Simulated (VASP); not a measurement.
# LaAl2BRu2: single point with PBEsol

The system is LaAl2BRu2.

```
CELL_PARAMETERS angstrom
4.21050 0.00000 0.00000
0.00000 4.21050 0.00000
0.00000 0.00000 5.66130
ATOMIC_POSITIONS crystal
La 0.00000 0.00000 0.50000
Al 0.50000 0.50000 0.25370
Al 0.50000 0.50000 0.74630
B 0.00000 0.00000 0.00000
Ru 0.00000 0.50000 0.00000
Ru 0.50000 0.00000 0.00000
```

```
Program                : VASP 6.6.1
Task                   : single point
Functional             : PBEsol
Potentials or basis    : VASP PAW PBE potentials, release 64 (La, Al, B, Ru_pv)
Cutoff                 : 520 eV
k mesh                 : 4 × 4 × 4
Occupations            : gaussian, width 0.1 eV
Spin                   : no spin polarisation
Dipole correction      : no
Further INCAR settings : ALGO = Normal; EDIFF = 1e-06; NBANDS = 33
```

```yaml
Pressure: -2.6 GPa
Largest_force: 0.011 eV/Å
Band_gap_on_the_k_mesh: zero (bands 24 and 25 overlap by 0.59 eV)
```

Forces on the atoms (eV/Å):
```
La   0.000  0.000  0.000
Al   0.000  0.000 -0.011
Al   0.000  0.000  0.011
B    0.000  0.000  0.000
Ru   0.000  0.000  0.000
Ru   0.000  0.000  0.000
```

Stress tensor (GPa, compression positive):
```
-2.90  0.00  0.00
 0.00 -2.90  0.00
 0.00  0.00 -1.98
```

Levels at points of the mesh, in eV from the Fermi level:
```
           k point  band 20  band 21  band 22  band 23  band 24  band 25  band 26  band 27  band 28  band 29
(0.00, 0.00, 0.00)    -1.12    -1.12    -1.03    -1.03    -0.64     0.82     0.88     1.38     1.75     1.75
(0.50, 0.00, 0.00)    -2.59    -2.21    -1.92    -0.76    -0.08     0.15     0.61     1.25     2.09     2.27
(0.50, 0.50, 0.00)    -1.90    -1.90    -1.20    -1.20    -0.86    -0.50     1.37     1.37     2.13     2.29
(0.00, 0.00, 0.50)    -1.60    -1.37    -0.99    -0.99    -0.55    -0.43     0.88     2.06     2.06     2.27
(0.50, 0.00, 0.50)    -2.63    -1.84    -1.76    -1.60    -1.52     0.93     1.52     1.90     1.96     2.16
(0.50, 0.50, 0.50)    -2.25    -2.18    -0.88    -0.51    -0.25    -0.25     1.28     1.28     2.06     2.30
```

Wall time 110 s on 1 thread of AMD EPYC 7R43 64-Core Processor (Zen 3) (shared host), peak memory 0.19 GiB.

Caveat: the k points lie up to 0.37 Å⁻¹ apart, too coarse for converged energies and pressures of a metal; the PAW data sets were made with another functional, which shifts forces and pressure a little; spin-orbit coupling is left out, which moves the levels of the heavy elements.
